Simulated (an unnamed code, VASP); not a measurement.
## Cross-check of CaCdTeS between VASP and the unnamed code

Wanted: the spread between two codes on one cell, functional and k mesh. The cell is invented: As first built, before any earlier steps moved the atoms: it takes the Cd2SeS structure with some of its atoms replaced by other elements, volume scaled by an estimate. It may not be a known or stable phase. The cell comes out of the VASP series on this material, whose earlier steps may have relaxed, scaled or displaced it; both programs get it as it stands.

Method: plane waves, with VASP 6.6.1 beside it; relaxation of cell and atoms at PBEsol, in the unnamed code.

### 1. The starting structure

It takes space group P1 (No. 1, triclinic). The conventional cell has a = 4.659 Å, b = 4.662 Å, c = 6.591 Å, α = 89.93°, β = 89.87°, γ = 60.15°. Te has 3 Cd at 2.82 to 2.83 Å and 2 Ca at 3.19 to 3.41 Å nearest. Cd has 1 S at 2.54 Å and 3 Te at 2.82 to 2.83 Å nearest. Nearest to Ca lie 3 S at 2.69 Å and 2 Te at 3.19 to 3.41 Å. Nearest to S lie 1 Cd at 2.54 Å and 3 Ca at 2.69 Å. As first built, before any earlier steps moved the atoms: sites of the Cd2SeS structure (space group 156) filled with other elements, volume scaled by an estimate. Farther neighbours and most contacts between anions are not listed.

Structure file:

```cif
data_structure
_symmetry_space_group_name_H-M 'P1'
_symmetry_Int_Tables_number 1
_cell_length_a 4.6590
_cell_length_b 4.6619
_cell_length_c 6.5909
_cell_angle_alpha 89.930
_cell_angle_beta 89.872
_cell_angle_gamma 60.151
_cell_volume 124.16
loop_
_atom_site_label
_atom_site_type_symbol
_atom_site_symmetry_multiplicity
_atom_site_Wyckoff_symbol
_atom_site_fract_x
_atom_site_fract_y
_atom_site_fract_z
_atom_site_occupancy
Te1 Te 1 a 0.33541 0.33393 0.39721 1
Cd1 Cd 1 a 0.00143 0.99908 0.52586 1
Ca1 Ca 1 a 0.33323 0.33647 0.91390 1
S1 S 1 a 0.99962 0.00242 0.91073 1
```

### 2. The unnamed code: relaxation of cell and atoms, PBEsol

The unnamed code runs on its default PAW (the set named soft_2) files.

The relaxed volume is the usual yardstick between codes: its relative difference is about their pressure difference at one cell divided by the bulk modulus.

File input.yaml:

```yaml
crystal:
  lattice:
    - [4.6589801451, 0.0052946286, -0.0043836837]
    - [-2.3248862706, 4.040873714, 0.0023887851]
    - [-0.0084827685, 0.0005169254, 6.5909293311]
  atoms:
    - { symbol: Te, position: [0.3354137299, 0.6660729715, 0.6027869481] }
    - { symbol: Cd, position: [0.0014267283, 0.0009218008, 0.4741405749] }
    - { symbol: Ca, position: [0.333230068, 0.6635253833, 0.0860971177] }
    - { symbol: S, position: [0.9996174738, 0.9975788444, 0.0892733593] }
hamiltonian:
  xc: pbesol
  pseudopotentials: { kind: paw }
kpoints:
  mp_grid: { grid: [6, 6, 4] }
scf:
  occupations: { method: gaussian, width: 0.05 }
relax:
  f_tol: 0.01
  max_steps: 60
  cell: { stress_tol: 0.05 }
output:
  forces: true
  stress: true
  write_density: true
  write_potential: true
  elf: true
  volumetric_format: npy
```

On the command line:

```console
> dft run input.yaml --threads 4 --pin off --max-ram 9216MiB --backend cpu --events-out ev --progress --plain --runs-dir out
```

Numbers of over 12 decimals in the logs are rounded to 6 here.

Output:

```text
Engine: dft, aarch64-unknown-linux-gnu
Pseudopotentials: kind: paw
Pseudopotential: Te, paw, valence charge 16, recommended cutoff 420 eV (normal), Te.paw
Pseudopotential: Cd, paw, valence charge 20, recommended cutoff 420 eV (normal), Cd.paw
Pseudopotential: Ca, paw, valence charge 10, recommended cutoff 420 eV (normal), Ca.paw
Pseudopotential: S, paw, valence charge 6, recommended cutoff 420 eV (normal), S.paw
Functional definition: PBEsol
  exchange = pbesol_x
  correlation = pbesol_c
Crystal: 4 atoms, lattice volume = 124.164 Å³
Basis set: ecut = 420 eV, 2449 PW (Γ), exchange–correlation on 64×64×90 points (8 copies of the dense FFT grid, shifted against one another)
Bands: 32, of which v1, the nominal top of the filled ones, is band 26 counted from 1 (25 counted from 0)
Symmetry: 1 space group operations
Space group: P1 (ITA 1), of the structure as read, at distance tolerance 5.0e-5 Å
k-points: 76 of 144 (time reversal used)
Non-local potential: Te, projectors of the file, l = 0: 2, l = 1: 2, l = 2: 2, l = 3: 2
Non-local potential: Cd, projectors of the file, l = 0: 3, l = 1: 2, l = 2: 2, l = 3: 1
Non-local potential: Ca, projectors of the file, l = 0: 3, l = 1: 2, l = 2: 2
Non-local potential: S, projectors of the file, l = 0: 2, l = 1: 2, l = 2: 2
PAW form: soft (Blöchl's): semilocal exchange-correlation on the pseudo side does not see the compensation charge
PAW frozen core: Te, regenerated for the run's functional, and the local potential with it (the file was generated under x = pbe(κ = 0.804, μ = 0.219515), c = pbe(β = 0.066725))
PAW frozen core: Cd, regenerated for the run's functional, and the local potential with it (the file was generated under x = pbe(κ = 0.804, μ = 0.219515), c = pbe(β = 0.066725))
PAW frozen core: Ca, regenerated for the run's functional, and the local potential with it (the file was generated under x = pbe(κ = 0.804, μ = 0.219515), c = pbe(β = 0.066725))
PAW frozen core: S, regenerated for the run's functional, and the local potential with it (the file was generated under x = pbe(κ = 0.804, μ = 0.219515), c = pbe(β = 0.066725))
PAW one-centre angular grid: Te, 590 points (default); XC on 64 Gauss nodes
PAW one-centre angular grid: Cd, 590 points (default); XC on 64 Gauss nodes
PAW one-centre angular grid: Ca, 110 points (default); XC on 64 Gauss nodes
PAW one-centre angular grid: S, 110 points (default); XC on 64 Gauss nodes
Initial density: superposition of atomic densities (neutral atoms: chi_scale 0, normalization atom), corrected by the library's trained network
Initial wavefunctions: pseudopotential atomic-orbital guess
Functional: x = pbesol(κ = 0.804, μ = 0.123457), c = pbesol(β = 0.046)
SCF iter   1: F=—  HF=-17768.757328 eV  |F-HF|=—  |Δ(HF+E_count)|=         —  Δρ=3.40e-3  dr2=2.22e-2  ethr=1.77e-3  ⟨swp⟩=8.4  Hψ=12047  notcnv=0  defer=1
preconditioner: auto → Resta (q_TF=auto, 2.360 Å⁻¹)  ε∞=4.1  [insulator: Δε(μ)=1.304 eV  Ē_g=9.698 eV  σ=0.050 eV  W_gap=1.00  n_scr=22 (ndim 8)  ℏωp=17.0 eV  f_vac=0.137  D(μ)=0.00/eV (n_scr^D=0)  ε∞_Penn≈4.1]
SCF iter   2: F=—  HF=-17768.752049 eV  |F-HF|=—  |Δ(HF+E_count)|=   5.28e-3  Δρ=1.52e-3  dr2=5.51e-3  ethr=4.27e-5  ⟨swp⟩=2.0  Hψ=4137  notcnv=0  defer=90
SCF iter   3: F=—  HF=-17768.751128 eV  |F-HF|=—  |Δ(HF+E_count)|=   9.22e-4  Δρ=3.85e-4  dr2=3.39e-4  ethr=1.06e-5  ⟨swp⟩=2.0  Hψ=3276  notcnv=0  defer=90
SCF iter   4: F=—  HF=-17768.751247 eV  |F-HF|=—  |Δ(HF+E_count)|=   1.19e-4  Δρ=1.87e-4  dr2=8.35e-5  ethr=6.53e-7  ⟨swp⟩=2.0  Hψ=3481  notcnv=0  defer=90
SCF iter   5: F=—  HF=-17768.751297 eV  |F-HF|=—  |Δ(HF+E_count)|=   5.08e-5  Δρ=6.63e-5  dr2=1.05e-5  ethr=1.61e-7  ⟨swp⟩=2.0  Hψ=3315  notcnv=0  defer=90
SCF iter   6: F=—  HF=-17768.751311 eV  |F-HF|=—  |Δ(HF+E_count)|=   1.36e-5  Δρ=2.53e-5  dr2=1.00e-6  ethr=2.01e-8  ⟨swp⟩=2.0  Hψ=3369  notcnv=0  defer=90
SCF iter   7: F=—  HF=-17768.751312 eV  |F-HF|=—  |Δ(HF+E_count)|=   1.27e-6  Δρ=9.99e-6  dr2=1.57e-7  ethr=1.93e-9  ⟨swp⟩=2.3  Hψ=4120  notcnv=0  defer=90
SCF iter   8: F=-17768.751312 eV  HF=-17768.751312 eV  |F-HF|=9.38e-9  |Δ(HF+E_count)|=   1.11e-7  Δρ=2.12e-6  dr2=7.01e-9  ethr=1.92e-10  ⟨swp⟩=9.0  Hψ=14924  notcnv=0
SCF 1 converged in 8 iterations: F = -17768.751312 eV  dr2 = 7.01e-9
  greatest PAW one-centre occupation: 1.000 electrons in one spin orbital (limit 2), on the Cd atom at site 1 (counted from 0), in its partial waves of l = 0
relax step   1: F+E_penalty+E_count = -17768.75131242 eV  Δ(F+E_penalty+E_count) = +0.000e0 eV  max|allowed force component| = 4.179e-2 eV/Å  Δτ_max = 0.0000 Å  P = -0.080 GPa  Ω = 124.164 Å³  (8 SCF iters, dr2 threshold 1.00e-7 eV, accepted)
[...]
relax step   2: F+E_penalty+E_count = -17768.75197080 eV  Δ(F+E_penalty+E_count) = -6.584e-4 eV  max|allowed force component| = 3.173e-2 eV/Å  Δτ_max = 0.0187 Å  P = +0.031 GPa  Ω = 124.083 Å³  energy of the carried Pulay correction = +8.276e-6 eV  (6 SCF iters, dr2 threshold 1.09e-7 eV, accepted)
[...]
relax step   3: F+E_penalty+E_count = -17768.75211705 eV  Δ(F+E_penalty+E_count) = -1.462e-4 eV  max|allowed force component| = 1.024e-2 eV/Å  Δτ_max = 0.0081 Å  P = -0.005 GPa  Ω = 123.972 Å³  energy of the carried Pulay correction = +1.947e-5 eV  (5 SCF iters, dr2 threshold 6.29e-8 eV, accepted)
[...]
relax step   4: F+E_penalty+E_count = -17768.75215106 eV  Δ(F+E_penalty+E_count) = -3.401e-5 eV  max|allowed force component| = 4.763e-4 eV/Å  Δτ_max = 0.0030 Å  P = +0.002 GPa  Ω = 123.998 Å³  energy of the carried Pulay correction = +1.688e-5 eV  (6 SCF iters, dr2 threshold 6.55e-9 eV, accepted)
[...]
relax step   5: F+E_penalty+E_count = -17768.75213209 eV  Δ(F+E_penalty+E_count) = +1.898e-5 eV  max|allowed force component| = 4.732e-4 eV/Å  Δτ_max = 0.0000 Å  P = +0.002 GPa  Ω = 123.998 Å³  stress off target by 4.69e-3 GPa  SCF on the basis re-selected at this cell (its energy is not comparable with the rows above)  (5 SCF iters)
basis re-selected at this cell: Δ(F+E_penalty+E_count) = +1.898e-5 eV, ΔP = +0.000 GPa vs the last step (what re-selecting the basis moved, of the pressure what is left beyond the Pulay correction that the steps carried, after the strain that the cell walked since its last selection, with what the two solves' SCF thresholds leave and, on support functions, any second-order correction that the steps lacked; it is no m [...]
SCF converged after 5 iterations
Free energy (F): -17768.752132 eV
Harris-Foulkes:  -17768.752132 eV  (|F-HF|=6.91e-11)
Internal energy: -17768.752132 eV  (E = F + TS)
E sigma→0 (E₀):  -17768.752132 eV
Fermi energy:    6.615407 eV
--- Per-component energies (eV) ---
  E_band       = -975.391669
  E_kinetic    = 1071.363786
  E_local      = -7118.257178  (includes V_loc(G=0)·N_el)
  E_nonlocal   = -177.930168
  E_hartree    = 3411.765380
  E_xc         = -531.424236
  E_vxc        = -583.750721  (∫ρ·V_xc dr)
  E_paw        = -10019.945884  (= ΣΔE_a)
  E_vpaw       = -990.348064  (= ΣTr[D̂ρ^β])
  E_aug_tail   = -0.000171  (compensation charges beyond the density's cutoff)
  E_ewald      = -4405.221179
  E_core_change = 0.897519  (= ΣΔE_core)
  E_smearing   = -0.000000  (= −TS)
  E_closure    = 0.000000  (closes the sum)
  Σ components = -17768.752132   (vs F -17768.752132, Δ=0.00e0)
--- Forces (eV/Å), atoms counted from 1 ---
  atom   1  Te    -0.00020200    -0.00003358    -0.00015792
  atom   2  Cd    -0.00008628     0.00008024    -0.00006538
  atom   3  Ca     0.00008873    -0.00000508    -0.00024951
  atom   4  S      0.00020050    -0.00004205     0.00047328
  max |Σ_I F_I| component: 9.56e-7 eV/Å
--- Stress (GPa, compression-positive) ---
        0.003817      -0.001131       0.001168
       -0.001131       0.002626       0.000115
        0.001168       0.000115      -0.000155
  P = ⅓ Tr σ = 0.0021 GPa (0.021 kbar)
--- Band table (eV; the first three rows and the last of 76) ---
  k-point 0: bands = [... 22 lower, 4.1028, 5.7883, 5.7888, 5.9378, 7.2930, 9.0134, 10.0888, 10.0900, ... 2 higher]
  k-point 1: bands = [... 22 lower, 4.1344, 5.1375, 5.7187, 5.7195, 7.7452, 9.6411, 10.3281, 10.3287, ... 2 higher]
  k-point 2: bands = [... 22 lower, 4.1681, 4.4610, 5.6490, 5.6501, 8.1093, 9.8994, 10.6556, 10.6566, ... 2 higher]
  k-point 75: bands = [... 22 lower, 4.3525, 4.5705, 4.8140, 4.9548, 8.5383, 9.0457, 10.3941, 10.4980, ... 2 higher]
--- Relaxed structure (4 steps of the walk, 4 accepted, 1 SCFs on fresh bases) ---
  F+E_penalty+E_count = -17768.75213209 eV   max|allowed force component| = 4.732e-4 eV/Å   (the final SCF, on the basis selected at the relaxed cell)
  cell:  # Å, volume = 123.9979 Å³
    - [4.657620, 0.000457887, 0.000108153]
    - [-2.328395, 4.033640, -0.000102191]
    - [-0.00211758, 0.000117356, 6.599766]
  atoms:
    - { symbol: Te, position: [0.334254, 0.665336, 0.602150] }
    - { symbol: Cd, position: [0.000827312, -0.00131505, 0.472664] }
    - { symbol: Ca, position: [0.333993, 0.665362, 0.088474] }
    - { symbol: S, position: [1.000614, 0.998715, 0.089010] }
```

Elapsed: 29 s, on 4 threads of Arm Neoverse V2, shared host; peak memory 0.59 GiB.

[end of part 1 of 2]

[Lines on the potential files, build, host, timing and source positions are cut from VASP's logs without a mark.]

[Logs are printed without paths, hosts, clocks, repeated set-up lines and the standing remarks that a program may print on its own settings, such as how far it seeks lower states.]

[Hosts, paths, dates, database ids (printed as entryN), source tags and the programs' standing remarks are cut or masked in the printed files.]
